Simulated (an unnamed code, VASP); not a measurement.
# SiC (Moissanite 3C): VASP beside the unnamed code, part 2 of 2

Aim: how closely do two programs agree when they are given the same cell, functional and k mesh? The cell is taken from a series of runs on this material, whose earlier steps may have relaxed, scaled, displaced or heated it; both programs get it as it stands.

VASP 6.6.1 and the unnamed code.

So far: Starting point; VASP: zone-centre phonons, PBE.

### 3. The unnamed code: zone-centre phonons, PBE

Level of this step: the unnamed code beside VASP: Kohn-Sham DFT, plane waves, PBE (unnamed code).

The unnamed code runs on its default PAW (the set named soft_2) files.

The same cell, functional and mesh now go to the unnamed code, which takes its cutoff from its data sets.

Contents of input.yaml:

```yaml
crystal:
  lattice:
    - [0.0, 2.2007626332, 2.2007626332]
    - [2.2007626332, 0.0, 2.2007626332]
    - [2.2007626332, 2.2007626332, 0.0]
  atoms:
    - { symbol: Si, position: [0.0, 0.0, 0.0] }
    - { symbol: C, position: [0.25, 0.25, 0.25] }
kpoints:
  mp_grid: { grid: [12, 12, 12] }
hamiltonian:
  xc: pbe
scf:
  occupations: { method: fixed }
output:
  eigenvalues: true
phonons:
  method: dfpt
  dielectric: true
  rigid_motions: translations
  qmesh: [4, 4, 4]
  temperatures: { t_max: 1000, t_step: 50 }
  qpath:
    path:
      - [[0.0, 0.0, 0.0], [-0.5, -0.5, 0.0], [-0.375, -0.375, 0.25]]
      - [[-0.375, 0.0, 0.375], [0.0, 0.0, 0.0], [0.0, 0.0, 0.5], [-0.5, -0.25, 0.25], [-0.5, -0.5, 0.0]]
    npoints: 10
```

Command:

```bash
dft run input.yaml --threads 2 --pin off --max-ram 5120MiB --backend cpu --events-out ev --progress --plain --runs-dir out
```

Numbers of over 12 decimals in the logs are rounded to 6 here.

Log:

```text
Warning: phonons: the dynamical matrix that this run interpolates holds no multipole term above the dipole-dipole one, and a site of this crystal is no centre of inversion, so its interpolated transverse optical and acoustic branches and sound speeds can stay off near Gamma, and the density of states and the thermodynamics with them. What a run solves at a wave vector of phonons.qpoints, Gamma apart, where the deck admits one, is free of this, and under fd what a larger phonons.supercell samples
Engine: dft, aarch64-unknown-linux-gnu
Pseudopotentials: kind: paw
Pseudopotential: Si, paw, valence charge 4, recommended cutoff 420 eV (normal), Si.paw
Pseudopotential: C, paw, valence charge 4, recommended cutoff 420 eV (normal), C.paw
Functional definition: PBE
  parameter kappa = 0.804
  parameter beta = 0.066725
  exchange = pbe_x(kappa = kappa, mu = beta*pi^2/3)
  correlation = pbe_c(beta = beta)
Crystal: 2 atoms, lattice volume = 21.318 Å³
Basis set: ecut = 420 eV, 411 PW (Γ), exchange–correlation on 48×48×48 points (8 copies of the dense FFT grid, shifted against one another)
Bands: 8, of which v1, the nominal top of the filled ones, is band 4 counted from 1 (3 counted from 0)
Symmetry: 24 space group operations
k-points: 280 of 1728 (irreducible under 4 space group operations, time reversal used)
Non-local potential: Si, projectors of the file, l = 0: 2, l = 1: 2, l = 2: 2
Non-local potential: C, projectors of the file, l = 0: 2, l = 1: 2, l = 2: 1
PAW form: soft (Blöchl's): semilocal exchange-correlation on the pseudo side does not see the compensation charge
PAW one-centre angular grid: Si, 110 points (default); XC on 64 Gauss nodes
PAW one-centre angular grid: C, 110 points (default); XC on 64 Gauss nodes
Initial density: superposition of atomic densities (neutral atoms: chi_scale 0, normalization atom), corrected by the library's trained network
Initial wavefunctions: pseudopotential atomic-orbital guess
Functional: x = pbe(κ = 0.804, μ = 0.219515), c = pbe(β = 0.066725)
SCF iter   1: F=—  HF=-887.157343 eV  |F-HF|=—  |Δ(HF+E_count)|=         —  Δρ=2.54e-3  dr2=1.52e-3  ethr=1.77e-3  ⟨swp⟩=4.6  Hψ=15802  notcnv=0  defer=486
preconditioner: auto → none  [insulator: Δε(μ)=1.359 eV  Ē_g=13.767 eV  n_scr=0 (ndim 8)  ℏωp=22.7 eV  f_vac=0.000  ε∞_Penn≈3.7]
SCF iter   2: F=—  HF=-887.157164 eV  |F-HF|=—  |Δ(HF+E_count)|=   1.79e-4  Δρ=9.65e-4  dr2=1.41e-4  ethr=1.90e-5  ⟨swp⟩=2.7  Hψ=5858  notcnv=0  defer=548
SCF iter   3: F=—  HF=-887.157157 eV  |F-HF|=—  |Δ(HF+E_count)|=   7.14e-6  Δρ=3.75e-4  dr2=8.43e-6  ethr=1.77e-6  ⟨swp⟩=2.5  Hψ=3351  notcnv=0  defer=498
SCF iter   4: F=—  HF=-887.157185 eV  |F-HF|=—  |Δ(HF+E_count)|=   2.82e-5  Δρ=4.42e-5  dr2=4.07e-7  ethr=1.05e-7  ⟨swp⟩=2.1  Hψ=3578  notcnv=0  defer=84
SCF iter   5: F=—  HF=-887.157186 eV  |F-HF|=—  |Δ(HF+E_count)|=   3.63e-7  Δρ=3.38e-6  dr2=1.72e-9  ethr=5.09e-9  ⟨swp⟩=2.1  Hψ=3191  notcnv=0
SCF iter   6: F=-887.157186 eV  HF=-887.157186 eV  |F-HF|=2.61e-11  |Δ(HF+E_count)|=   1.71e-9  Δρ=5.83e-7  dr2=5.97e-11  ethr=1.25e-12  ⟨swp⟩=7.0  Hψ=12927  notcnv=0
SCF 1 converged in 6 iterations: F = -887.157186 eV  dr2 = 5.97e-11
  greatest PAW one-centre occupation: 0.642 electrons in one spin orbital (limit 2), on the C atom at site 1 (counted from 0), in its partial waves of l = 0
NSCF: frozen V_eff on 1 k-points
DFPT response loops at Γ: preconditioner auto → none (the input reference at scf.mixing.eps_inf says where Resta's filter doesn't serve); β = 0.50; Broyden in place of MSR1
── the response to a field inside a basis, on 12×12×12 k-points: an SCF that follows is theirs, and a resumed run solves both again ──
Bands: 5, of which v1, the nominal top of the filled ones, is band 4 counted from 1 (3 counted from 0)
k-points: 182 of 1728 (irreducible under 6 space group operations, time reversal used)
Initial density: handed on by an earlier stage of this run
Initial wavefunctions: pseudopotential atomic-orbital guess (no wavefunctions were taken with the density)
Eigensolver: Dense (182 Hₖ)
SCF iter   1: F=—  HF=-887.158238 eV  |F-HF|=—  |Δ(HF+E_count)|=         —  Δρ=3.58e-4  dr2=4.14e-6  ethr=1.00e-1
preconditioner: auto → none  [insulator: Δε(μ)=1.542 eV  Ē_g=10.521 eV  n_scr=0 (ndim 8)  ℏωp=22.7 eV  f_vac=0.000  ε∞_Penn≈5.7]
SCF iter   2: F=—  HF=-887.158243 eV  |F-HF|=—  |Δ(HF+E_count)|=   5.14e-6  Δρ=1.78e-4  dr2=9.85e-7  ethr=5.18e-8
SCF iter   3: F=—  HF=-887.158245 eV  |F-HF|=—  |Δ(HF+E_count)|=   1.96e-6  Δρ=4.27e-5  dr2=2.16e-7  ethr=1.23e-8
SCF iter   4: F=-887.158245 eV  HF=-887.158245 eV  |F-HF|=4.52e-10  |Δ(HF+E_count)|=   5.57e-9  Δρ=3.55e-6  dr2=9.29e-10  ethr=2.71e-9
SCF 1 converged in 4 iterations: F = -887.158245 eV  dr2 = 9.29e-10
DFPT response loops at Γ: mixed as the last ones told, above
NSCF: frozen V_eff on 72 k-points
NSCF: frozen V_eff on 1872 k-points
DFPT response loops at q = (0, 0, 0.25) (fractional): mixed as the last ones told, above
NSCF: frozen V_eff on 952 k-points
[...]
Internal energy: -887.157186 eV  (E = F + TS)
E sigma→0 (E₀):  -887.157186 eV
Fermi energy:    9.108409 eV
--- Per-component energies (eV) ---
  E_band       = 26.338108
  E_kinetic    = 134.124878
  E_local      = -106.225776  (includes V_loc(G=0)·N_el)
  E_nonlocal   = 51.486404
  E_hartree    = 32.351209
  E_xc         = -104.974210
  E_vxc        = -108.680689  (∫ρ·V_xc dr)
  E_paw        = -611.952057  (= ΣΔE_a)
  E_vpaw       = -9.069079  (= ΣTr[D̂ρ^β])
  E_aug_tail   = 0.000012  (compensation charges beyond the density's cutoff)
  E_ewald      = -281.967645
  E_smearing   = -0.000000  (= −TS)
  E_closure    = 0.000000  (closes the sum)
  Σ components = -887.157186   (vs F -887.157186, Δ=0.00e0)
--- Band table (eV; the first three rows and the last of 280) ---
  k-point 0: bands = ["-6.0633", "9.1084", "9.1084", "9.1084", "14.9751", "16.2142", "16.2142", "16.2142"]
  k-point 1: bands = ["-5.9307", "8.3824", "9.0141", "9.0141", "15.2455", "16.3405", "16.3864", "16.3864"]
  k-point 2: bands = ["-5.5368", "6.7567", "8.7806", "8.7806", "15.1723", "16.7270", "16.7270", "17.1799"]
  k-point 279: bands = ["-0.9679", "2.1273", "4.2554", "4.5376", "14.2751", "18.2415", "18.3037", "18.7475"]
--- Phonons (Γ-DFPT): 2 representative perturbations + reference, on 280 of 1728 k-points (Σ response iterations 6) ---
  k mesh reduced under 4 symmetry operations, with k and −k counted as one. Each operation leaves every solved perturbation unchanged. A smaller set is not considered because the run solves the response to a homogeneous field
  ASR residual: 2.970e-4 → 0.000e0 eV/Å²; symmetrization residual: 3.563e-7 eV/Å²
  ASR residual per site (eV/Å²): 9.94e-7 2.97e-4
  Γ frequencies (cm⁻¹): 0.00 0.00 0.00 761.93 761.93 761.93
  ε∞ (high-frequency dielectric tensor):
        7.045518    -0.000000     0.000000
       -0.000000     7.045518     0.000000
        0.000000     0.000000     7.045518
  ε⁰ (static dielectric tensor: ions relaxed, cell fixed):
       10.466497    -0.000000     0.000000
       -0.000000    10.466497     0.000000
        0.000000     0.000000    10.466497
  ε⁰ − ε∞ (ionic part):
        3.420978    -0.000000    -0.000000
       -0.000000     3.420978     0.000000
       -0.000000     0.000000     3.420978
  softest optical mode at Γ: 761.93 cm⁻¹; the repairs (sum rule, projections) moved no ω² at Γ by more than (2.60 cm⁻¹)²
  Born effective charges Z* (e; rows j = field, columns β = displacement):
    site 0:
         2.69048    0.00000    0.00000
        -0.00000    2.69048    0.00000
        -0.00000    0.00000    2.69048
    site 1:
        -2.69048   -0.00000   -0.00000
         0.00000   -2.69048   -0.00000
         0.00000   -0.00000   -2.69048
  Z* charge neutrality: 8.717e-4 e pre-enforcement
  solved inside a basis spanned on kpoints, on 12×12×12 k-points, its susceptibility summed on 16×16×16: ε∞ is read to err by 2.0e-2, Z* by 9.4e-3 e (field_mesh: kpoints solves on kpoints); Z* is corrected for what the basis lacks
  optical modes at Γ without the LO–TO term, one row a degenerate level:
      ω (cm⁻¹)  modes    IR ((D/Å)²/amu)
        761.93      3            59.5510
  optical modes at Γ + LO–TO along q̂ = [1.0000, 0.0000, 0.0000]:
      ω (cm⁻¹)  modes    IR ((D/Å)²/amu)
        761.93      2            39.7007
        928.66      1            19.8503
  optical modes at Γ + LO–TO along q̂ = [0.0000, 1.0000, 0.0000]:
      ω (cm⁻¹)  modes    IR ((D/Å)²/amu)
        761.93      2            39.7007
        928.66      1            19.8503
  optical modes at Γ + LO–TO along q̂ = [0.0000, 0.0000, 1.0000]:
      ω (cm⁻¹)  modes    IR ((D/Å)²/amu)
        761.93      2            39.7007
        928.66      1            19.8503
--- Phonons (arbitrary-q DFPT): 8 irreducible q on the 4×4×4 mesh ---
  q = [0.0000, 0.0000, 0.0000] (star 1, of the zone-centre solve; hermiticity 3.97e-8, symmetrization 1.38e-15): -0.00 0.00 0.00 761.93 761.93 761.93
  q = [0.0000, 0.0000, 0.2500] (star 8, 2 solved perturbations on 936 of 1728 k-point pairs; hermiticity 2.15e-8, symmetrization 6.54e-15): 194.46 194.46 389.71 746.30 746.30 882.30
  q = [0.0000, 0.0000, -0.5000] (star 4, 2 solved perturbations on 476 of 1728 k-point pairs; hermiticity 1.37e-8, symmetrization 5.15e-15): 258.93 258.93 591.84 733.06 733.06 799.38
  q = [0.0000, 0.2500, 0.2500] (star 6, 4 solved perturbations in 1608 linear systems a pass and spin channel, the states on 510 of 1728 k-point pairs; hermiticity 1.64e-8, symmetrization 2.85e-15): 269.08 269.08 388.46 743.02 743.02 885.76
  q = [0.0000, 0.2500, -0.5000] (star 24, 4 solved perturbations in 5328 linear systems a pass and spin channel, the states on 1728 of 1728 k-point pairs; hermiticity 9.74e-9, symmetrization 1.15e-15): 322.93 393.41 524.10 727.31 735.46 821.59
  q = [0.0000, 0.2500, -0.2500] (star 12, 4 solved perturbations in 2892 linear systems a pass and spin channel, the states on 936 of 1728 k-point pairs; hermiticity 1.38e-8, symmetrization 3.32e-15): 285.66 386.19 469.71 725.09 746.74 839.22
  q = [0.0000, -0.5000, -0.5000] (star 3, 4 solved perturbations in 886 linear systems a pass and spin channel, the states on 280 of 1728 k-point pairs; hermiticity 4.39e-9, symmetrization 2.27e-15): 359.38 359.38 614.43 725.03 725.03 789.89
  q = [0.2500, -0.5000, -0.2500] (star 6, 4 solved perturbations in 1544 linear systems a pass and spin channel, the states on 510 of 1728 k-point pairs; hermiticity 7.05e-9, symmetrization 6.44e-15): 390.14 451.12 518.15 704.80 735.37 817.03
  sum rule: each row above includes the acoustic sum rule's correction from the zone centre's row sums; it moved no ω² by more than (2.59 cm⁻¹)²
  mesh force constants: q→R imaginary residual 1.11e-18; ASR residual 2.970e-4 → 0.000e0 eV/Å²; symmetrization residual 7.994e-15 eV/Å²
  interpolated dispersion: 63 rows × 6 modes
  density of states and harmonic sums: on the 24×24×24 q-mesh, interpolated from the force constants of a 4×4×4 supercell (with the dipole–dipole term)
  largest difference from the sums on the solved wave vectors: F 7.05e-3 eV, S 1.11e-5 and C_V 3.96e-6 eV/K
  zero-point energy: 0.212837 eV/cell   skipped modes (ω ≤ 0): 3   left out of the sums: 3.62e-5 of the cell's modes: C_V's classical limit lies that fraction below 3 k_B per atom; for a crystal, a wire or a layer, F and S can be off by more, and a phonons.interpolated_qmesh denser along its periods is the remedy for the sampling
[key lines of the parts left out:]
SCF converged after 6 iterations
Free energy (F): -887.157186 eV
```

The job ended after 93 s (2 threads of Arm Neoverse V2, shared host).

### 4. Comparison

Known differences besides the potentials themselves: fixed occupations in the unnamed code, narrow Gaussian smearing in VASP; VASP's run holds the zone centre alone; VASP's response is taken on the typed mesh, the unnamed code refines its own for the field response alone; the cutoff is 420 eV in the unnamed code and 600 eV in VASP. Total energies have different zeros and are not compared.

Both answers:

| quantity | unnamed code | VASP | difference |
| --- | --- | --- | --- |
| ε∞ xx | 7.05 | 7.06 | -0.14 % |
| ε∞ yy | 7.05 | 7.06 | -0.14 % |
| ε∞ zz | 7.05 | 7.06 | -0.14 % |
| Born charge of Si1 (mean of the diagonal) (e) | 2.69 | 2.67 | +0.02 |
| Born charge of C2 (mean of the diagonal) (e) | -2.69 | -2.67 | -0.02 |
| optical mode 1 to 3 (cm⁻¹) | 761.9 | 761.9 | +0.00 % |

Modes are paired by rising frequency, not by their patterns, so a pair may set unlike modes beside each other; they are those without the splitting of longitudinal modes.

### 5. Results

| Item | Value |
| --- | --- |
| r.m.s. difference of the optical zone-centre modes, each program's sorted by frequency (zone-centre phonons, PBE) | 0.0017 cm⁻¹ |

In words: The r.m.s. difference of the optical zone-centre modes, each program's sorted by frequency is 0.0017 cm⁻¹ (zone-centre phonons, PBE). How closely two codes agree says nothing of how well the functional describes the real material.

[Lines on the potential files, build, host, timing and source positions are cut from VASP's logs without a mark.]

[Logs are printed without paths, hosts, clocks, repeated set-up lines and the standing remarks that a program may print on its own settings, such as how far it seeks lower states.]

[Hosts, paths, dates, database ids (printed as entryN), source tags and the programs' standing remarks are cut or masked in the printed files.]

[VASP runs that did not converge can be left out without a line of their own.]
